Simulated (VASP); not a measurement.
# YZnSi (P1) in VASP: single point with PBEsol

Aim: the single point of YZnSi with PBEsol.

Everything below comes from runs of VASP 6.6.1. Logs are shortened: lines on timing, memory, paths and dates and some standing lists are left out, and cuts for length are marked.

## (1) Starting point

The typed cell holds 3 atoms: a = 4.082 Å, b = 4.082 Å, c = 4.072 Å, α = 90.00°, β = 90.00°, γ = 120.00°.

The cell comes from a database or a generator and needn't be the stable form of this composition.

## (2) Single point, PBEsol

INCAR reads:

```
PREC = Accurate
ENCUT = 520
EDIFF = 1E-7
ISMEAR = 0
SIGMA = 0.15
LREAL = F
LASPH = T
NELM = 100
ALGO = Normal
ISIF = 2
LWAVE = F
LCHARG = F
GGA = PS
NBANDS = 20
```

KPOINTS reads:

```
regular mesh
0
Gamma
  5 5 4
```

POSCAR reads:

```
YZnSi
1.0
    4.0818000000      0.0000000000      0.0000000000
   -2.0409000000      3.5349500000      0.0000000000
    0.0000000000      0.0000000000      4.0715100000
Y Zn Si
1 1 1
Direct
    0.0085999993      0.0028400006      0.0030300012
    0.3231300006      0.6533099987      0.5009400001
    0.6774999995      0.3196300004      0.5083700003
```

Potentials or basis: VASP PAW PBE potentials, release 64 (Y_sv, Zn, Si).

The run is started by

```
> cat potpaw_PBE.64/Y_sv/POTCAR potpaw_PBE.64/Zn/POTCAR potpaw_PBE.64/Si/POTCAR > POTCAR
> mpirun -np 1 vasp_std > vasp.out
```

OUTCAR:

```text
PREC = Accurate
   ENCUT = 520
   EDIFF = 1E-7
   ISMEAR = 0
   LREAL = F
   LASPH = T
   NELM = 100
   ISIF = 2
   GGA = PS

 ion  position               nearest neighbor table
   1  0.009  0.003  0.003-   3 3.05   2 3.07   2 3.08   3 3.08   2 3.10   3 3.11   2 3.11   3 3.14
                             3 3.14   2 3.16   2 3.17   3 3.17
   2  0.323  0.653  0.501-   3 2.28   3 2.36   3 2.43   1 3.07   1 3.08   1 3.10   1 3.11   1 3.16
                             1 3.17
   3  0.677  0.320  0.508-   2 2.28   2 2.36   2 2.43   1 3.05   1 3.08   1 3.11   1 3.14   1 3.14
                             1 3.17

  LATTYP: Found a hexagonal cell.
 ALAT       =     4.0818000000
 C/A-ratio  =     0.9974790534

  Lattice vectors:

 A1 = (   4.0818000000,   0.0000000000,   0.0000000000)
 A2 = (  -2.0409000000,   3.5349500000,   0.0000000000)
 A3 = (   0.0000000000,   0.0000000000,   4.0715100000)

Analysis of symmetry for initial positions (statically):
=====================================================================
 Subroutine PRICEL returns:
 Original cell was already a primitive cell.

 Routine SETGRP: Setting up the symmetry group for a
 hexagonal supercell.

 Subroutine GETGRP returns: Found  1 space group operations
 (whereof  1 operations were pure point group operations)
 out of a pool of 24 trial point group operations.

The static configuration has the point symmetry C_1 .

Analysis of symmetry for dynamics (positions and initial velocities):
=====================================================================
 Subroutine PRICEL returns:
 Original cell was already a primitive cell.

 Routine SETGRP: Setting up the symmetry group for a
 hexagonal supercell.

 Subroutine GETGRP returns: Found  1 space group operations
 (whereof  1 operations were pure point group operations)
 out of a pool of 24 trial point group operations.

The dynamic configuration has the point symmetry C_1 .

 Subroutine INISYM returns: Found  1 space group operations
 (whereof  1 operations are pure point group operations),
 and found     1 'primitive' translations

----------------------------------------------------------------------------------------

                                     Primitive cell

  volume of cell :      58.7477

  direct lattice vectors                    reciprocal lattice vectors
     4.081800000  0.000000000  0.000000000     0.244989955  0.141444716  0.000000000
    -2.040900000  3.534950000  0.000000000     0.000000000  0.282889433  0.000000000
     0.000000000  0.000000000  4.071510000     0.000000000  0.000000000  0.245609123

  length of vectors
     4.081800000  4.081806501  4.071510000     0.282889883  0.282889433  0.245609123

  position of ions in fractional coordinates (direct lattice)
     0.008599999  0.002840001  0.003030001
     0.323130001  0.653309999  0.500940000
     0.677500000  0.319630000  0.508370000

  ion indices of the primitive-cell ions
   primitive index   ion index
                 1           1
                 2           2
                 3           3

----------------------------------------------------------------------------------------

 KPOINTS: regular mesh

Automatic generation of k-mesh.
 Grid dimensions read from file:
 generate k-points for:    5    5    4

 Generating k-lattice:

  Cartesian coordinates                     Fractional coordinates (reciprocal lattice)
     0.048997991  0.028288943  0.000000000     0.200000000  0.000000000  0.000000000
     0.000000000  0.056577887  0.000000000     0.000000000  0.200000000  0.000000000
     0.000000000  0.000000000  0.061402281     0.000000000  0.000000000  0.250000000

  Length of vectors
     0.056577977  0.056577887  0.061402281

  Shift w.r.t. Gamma in fractional coordinates (k-lattice)
     0.000000000  0.000000000  0.000000000

 Subroutine IBZKPT returns following result:
 ===========================================

 Found     51 irreducible k-points:

 Following reciprocal coordinates:
            Coordinates               Weight
  0.000000  0.000000  0.000000      1.000000
  0.200000 -0.000000  0.000000      2.000000
  0.000000  0.200000  0.000000      2.000000
 -0.200000  0.200000  0.000000      2.000000
  0.400000 -0.000000  0.000000      2.000000
  0.000000  0.400000  0.000000      2.000000
[... 16 lines left out ...]
 -0.400000  0.400000  0.250000      2.000000
 -0.400000  0.000000  0.250000      2.000000
 [... further k-points ...]
   k-points           NKPTS =     51   k-points in BZ     NKDIM =     51   number of bands    NBANDS=     20
   number of dos      NEDOS =    301   number of ions     NIONS =      3
   total plane-waves  NPLWV =  27000
   dimension x,y,z NGX =    30 NGY =   30 NGZ =   30
   dimension x,y,z NGXF=    60 NGYF=   60 NGZF=   60
   ions per type =               1   1   1
   NGX,Y,Z   is equivalent  to a cutoff of  12.22, 12.22, 12.25 a.u.
   NGXF,Y,Z  is equivalent  to a cutoff of  24.44, 24.44, 24.50 a.u.
 SYSTEM =  unknown system
   PREC   = accura    normal or accurate (medium, high low for compatibility)
   ISTART =      0    job   : 0-new  1-cont  2-samecut
   ICHARG =      2    charge: 1-file 2-atom 10-const
   ISPIN  =      1    spin polarized calculation?
   LNONCOLLINEAR =      F non collinear calculations
   LSORBIT =      F    spin-orbit coupling
   LASPH  =      T    aspherical Exc in radial PAW
   ENCUT  =  520.0 eV  38.22 Ry    6.18 a.u.   7.59  7.59  7.57*2*pi/ulx,y,z
   NELM   =    100;   NELMIN=  2; NELMDL= -5     # of ELM steps
   EDIFF  = 0.1E-06   stopping-criterion for ELM
   LREAL  =      F    real-space projection
   EDIFFG = 0.1E-05   stopping-criterion for IOM
   NSW    =      0    number of steps for IOM
   IBRION =     -1    ionic relax: 0-MD 1-quasi-New 2-CG
   NFREE  =      0    steps in history (QN), initial steepest desc. (CG)
   ISIF   =      2    stress and relaxation
   ISYM   =      2    0-nonsym 1-usesym 2-fastsym
   POTIM  = 0.5000    time-step for ionic-motion
   TEBEG  =    0.0;   TEEND  =   0.0 temperature during run
   PSTRESS=    0.0 pullay stress
   NELECT =      27.0000    total number of electrons
   NUPDOWN=      -1.0000    fix difference up-down
   EMIN   =  10.00;   EMAX   =-10.00  energy-range for DOS
   EFERMI =   0.00;   METHOD = LEGACY
   ISMEAR =     0;   SIGMA  =   0.15  broadening in eV -4-tet -1-fermi 0-gaus
   EFERMI_NEDOS =   21; number of points for ismear=-14 and -15
   IALGO  =     38    algorithm
   IMIX   =      4    mixing-type and parameters
     AMIX     =   0.40;   BMIX     =  1.00
     AMIX_MAG =   1.60;   BMIX_MAG =  1.00
  volume/ion in A,a.u.               =      19.58       132.15
  Fermi-wavevector in a.u.,A,eV,Ry     =   1.263376  2.387434 21.716513  1.596119
  Thomas-Fermi vector in A             =   2.396736
   LORBIT       =      0    0 simple, 1 ext, 2 COOP (PROOUT), +10 PAW based schemes
   GGA     = PS    functional components
   LHFCALC =     F    Hartree Fock is set to
   AEXX    =    0.0000 exact exchange contribution
   IVDW    =     0    specifies the selected vdW correction
   LEPSILON=     F    determine dielectric tensor
   LRPA    =     F    only Hartree local field effects (RPA)
 non-spin polarized calculation
 Gauss-broadening in eV      SIGMA  =   0.15
  energy-cutoff  :      520.00
  volume of cell :       58.75
 maximum number of plane-waves:      1596
 NGX is ok and might be reduce to    30
   NGX = 15   NGY = 15   NGZ = 15

 number of electron      27.0000001 magnetization

 Free energy of the ion-electron system (eV)
  ---------------------------------------------------
  ext. energy  EPLUGINS =         0.00000000
  ---------------------------------------------------
  free energy    TOTEN  =       -16.20414795 eV

  energy without entropy =      -16.19546769  energy(sigma->0) =      -16.19980782

 E-fermi :   4.4338     XC(G=0): -10.7212

 val. band max:        4.4193899984   @ k =   0.2000  -0.0000   0.0000
 cond. band min:       4.7461518147   @ k =   0.2000   0.2000   0.2500
 fundamental gap:      0.3267618163
 Fermi energy:         4.4338342361

 k-point     1 :       0.0000    0.0000    0.0000
  band No.  band energies     occupation
      1     -37.7652      2.00000
      2     -17.8049      2.00000
      3     -17.7250      2.00000
      4     -17.7185      2.00000
      5      -5.5483      2.00000
      6      -3.1652      2.00000
[... 12 lines left out ...]
     19       8.4949      0.00000
     20       9.4988      0.00000

 k-point     2 :       0.2000   -0.0000    0.0000
  band No.  band energies     occupation
      1     -37.7622      2.00000
      2     -17.7980      2.00000
      3     -17.7707      2.00000
      4     -17.7362      2.00000
      5      -5.0868      2.00000
      6      -3.1866      2.00000
[... 12 lines left out ...]
     19       8.5689      0.00000
     20       9.8722      0.00000

 k-point     3 :       0.0000    0.2000    0.0000
  band No.  band energies     occupation
      1     -37.7622      2.00000
      2     -17.7981      2.00000
      3     -17.7767      2.00000
      4     -17.7305      2.00000
      5      -5.0956      2.00000
      6      -3.1779      2.00000
[... 12 lines left out ...]
     19       8.6673      0.00000
     20       9.7522      0.00000

 k-point     4 :      -0.2000    0.2000    0.0000
  band No.  band energies     occupation
      1     -37.7622      2.00000
      2     -17.7979      2.00000
      3     -17.7748      2.00000
      4     -17.7331      2.00000
      5      -5.1033      2.00000
      6      -3.1548      2.00000
[... 12 lines left out ...]
     19       8.5411      0.00000
     20      10.0435      0.00000

 k-point     5 :       0.4000   -0.0000    0.0000
  band No.  band energies     occupation
      1     -37.7574      2.00000
      2     -17.8526      2.00000
      3     -17.7868      2.00000
      4     -17.7549      2.00000
      5      -4.1197      2.00000
      6      -3.0503      2.00000
[... 12 lines left out ...]
     19       8.9071      0.00000
     20      10.6039      0.00000
[... 353 lines left out ...]
      6      -3.0301      2.00000
[... 12 lines left out ...]
     19       9.7110      0.00000
     20      10.9166      0.00000

 k-point    22 :       0.0000    0.4000    0.2500
  band No.  band energies     occupation
      1     -37.7551      2.00000
      2     -17.8490      2.00000
      3     -17.8418      2.00000
      4     -17.7435      2.00000
      5      -4.1087      2.00000
      6      -3.0407      2.00000
[... 12 lines left out ...]
     19       9.7483      0.00000
     20      10.9980      0.00000

 k-point    23 :      -0.4000    0.4000    0.2500
  band No.  band energies     occupation
      1     -37.7550      2.00000
      2     -17.8478      2.00000
      3     -17.8409      2.00000
      4     -17.7465      2.00000
      5      -4.1871      2.00000
      6      -3.0237      2.00000
[... 12 lines left out ...]
     19       9.6830      0.00000
     20      10.9750      0.00000

 k-point    24 :      -0.4000    0.0000    0.2500
  band No.  band energies     occupation
      1     -37.7551      2.00000
      2     -17.8448      2.00000
      3     -17.8398      2.00000
      4     -17.7493      2.00000
      5      -4.0567      2.00000
      6      -3.0287      2.00000
[... 12 lines left out ...]
     19       9.7227      0.00000
     20      10.9824      0.00000

 [... further k-points ...]
[... 5 lines left out ...]
  --------------------------------------------------------------------------------------
  -------------------------------------------------------------------------------------
  Total       -0.7845638     -0.7045042     -0.8595726      0.5824203     -0.0105493     -0.0073805
  in kB      -21.3967757    -19.2133766    -23.4424298     15.8838792     -0.2877030     -0.2012825
  external PRESSURE =     -21.3508607 kB  Pullay stress =       0.0000000 kB

 VOLUME and BASIS-vectors are now :
 -----------------------------------------------------------------------------
  energy-cutoff  :      520.00
  volume of cell :       58.75
      direct lattice vectors                 reciprocal lattice vectors
     4.081800000  0.000000000  0.000000000     0.244989955  0.141444716  0.000000000
    -2.040900000  3.534950000  0.000000000     0.000000000  0.282889433  0.000000000
     0.000000000  0.000000000  4.071510000     0.000000000  0.000000000  0.245609123

 POSITION                                       TOTAL-FORCE (eV/Angst)
 -----------------------------------------------------------------------------------
      0.02931      0.01004      0.01234         0.029861     -0.286480      0.040834
     -0.01439      2.30942      2.03958         0.806074      0.210804      0.020928
      2.11309      1.12988      2.06983        -0.835935      0.075675     -0.061762
 -----------------------------------------------------------------------------------
    total drift:                               -0.001124     -0.000670     -0.000036

  FREE ENERGIE OF THE ION-ELECTRON SYSTEM (eV)
  ---------------------------------------------------
  free  energy   TOTEN  =       -16.2041479491 eV

  energy  without entropy=      -16.1954676922  energy(sigma->0) =      -16.19980782
```

Wall time 38 s (1 thread of Intel Xeon Platinum 8488C (Sapphire Rapids), shared host); peak memory 0.23 GiB.

Results:

* Free energy: -16.2041 eV
* Pressure: -2.1 GPa
* Largest force: 0.842 eV/Å
* Band gap on the k mesh: none (metal or under the smearing width)

Forces on the atoms (eV/Å):
```
Y    0.030 -0.286  0.041
Zn   0.806  0.211  0.021
Si  -0.836  0.076 -0.062
```

Levels at points of the mesh, in eV from the Fermi level:
```csv
k point,band 12,band 13,band 14,band 15,band 16,band 17
"(0.00, 0.00, 0.00)",-0.59,-0.38,-0.15,2.01,3.19,3.33
"(0.00, 0.00, 0.50)",0.40,0.66,1.10,1.39,1.80,1.84
```

Caveat: the k mesh is coarse (spacing up to 0.39 Å⁻¹), so the values aren't converged; the PAW data sets were made with another functional, which shifts forces and pressure a little.
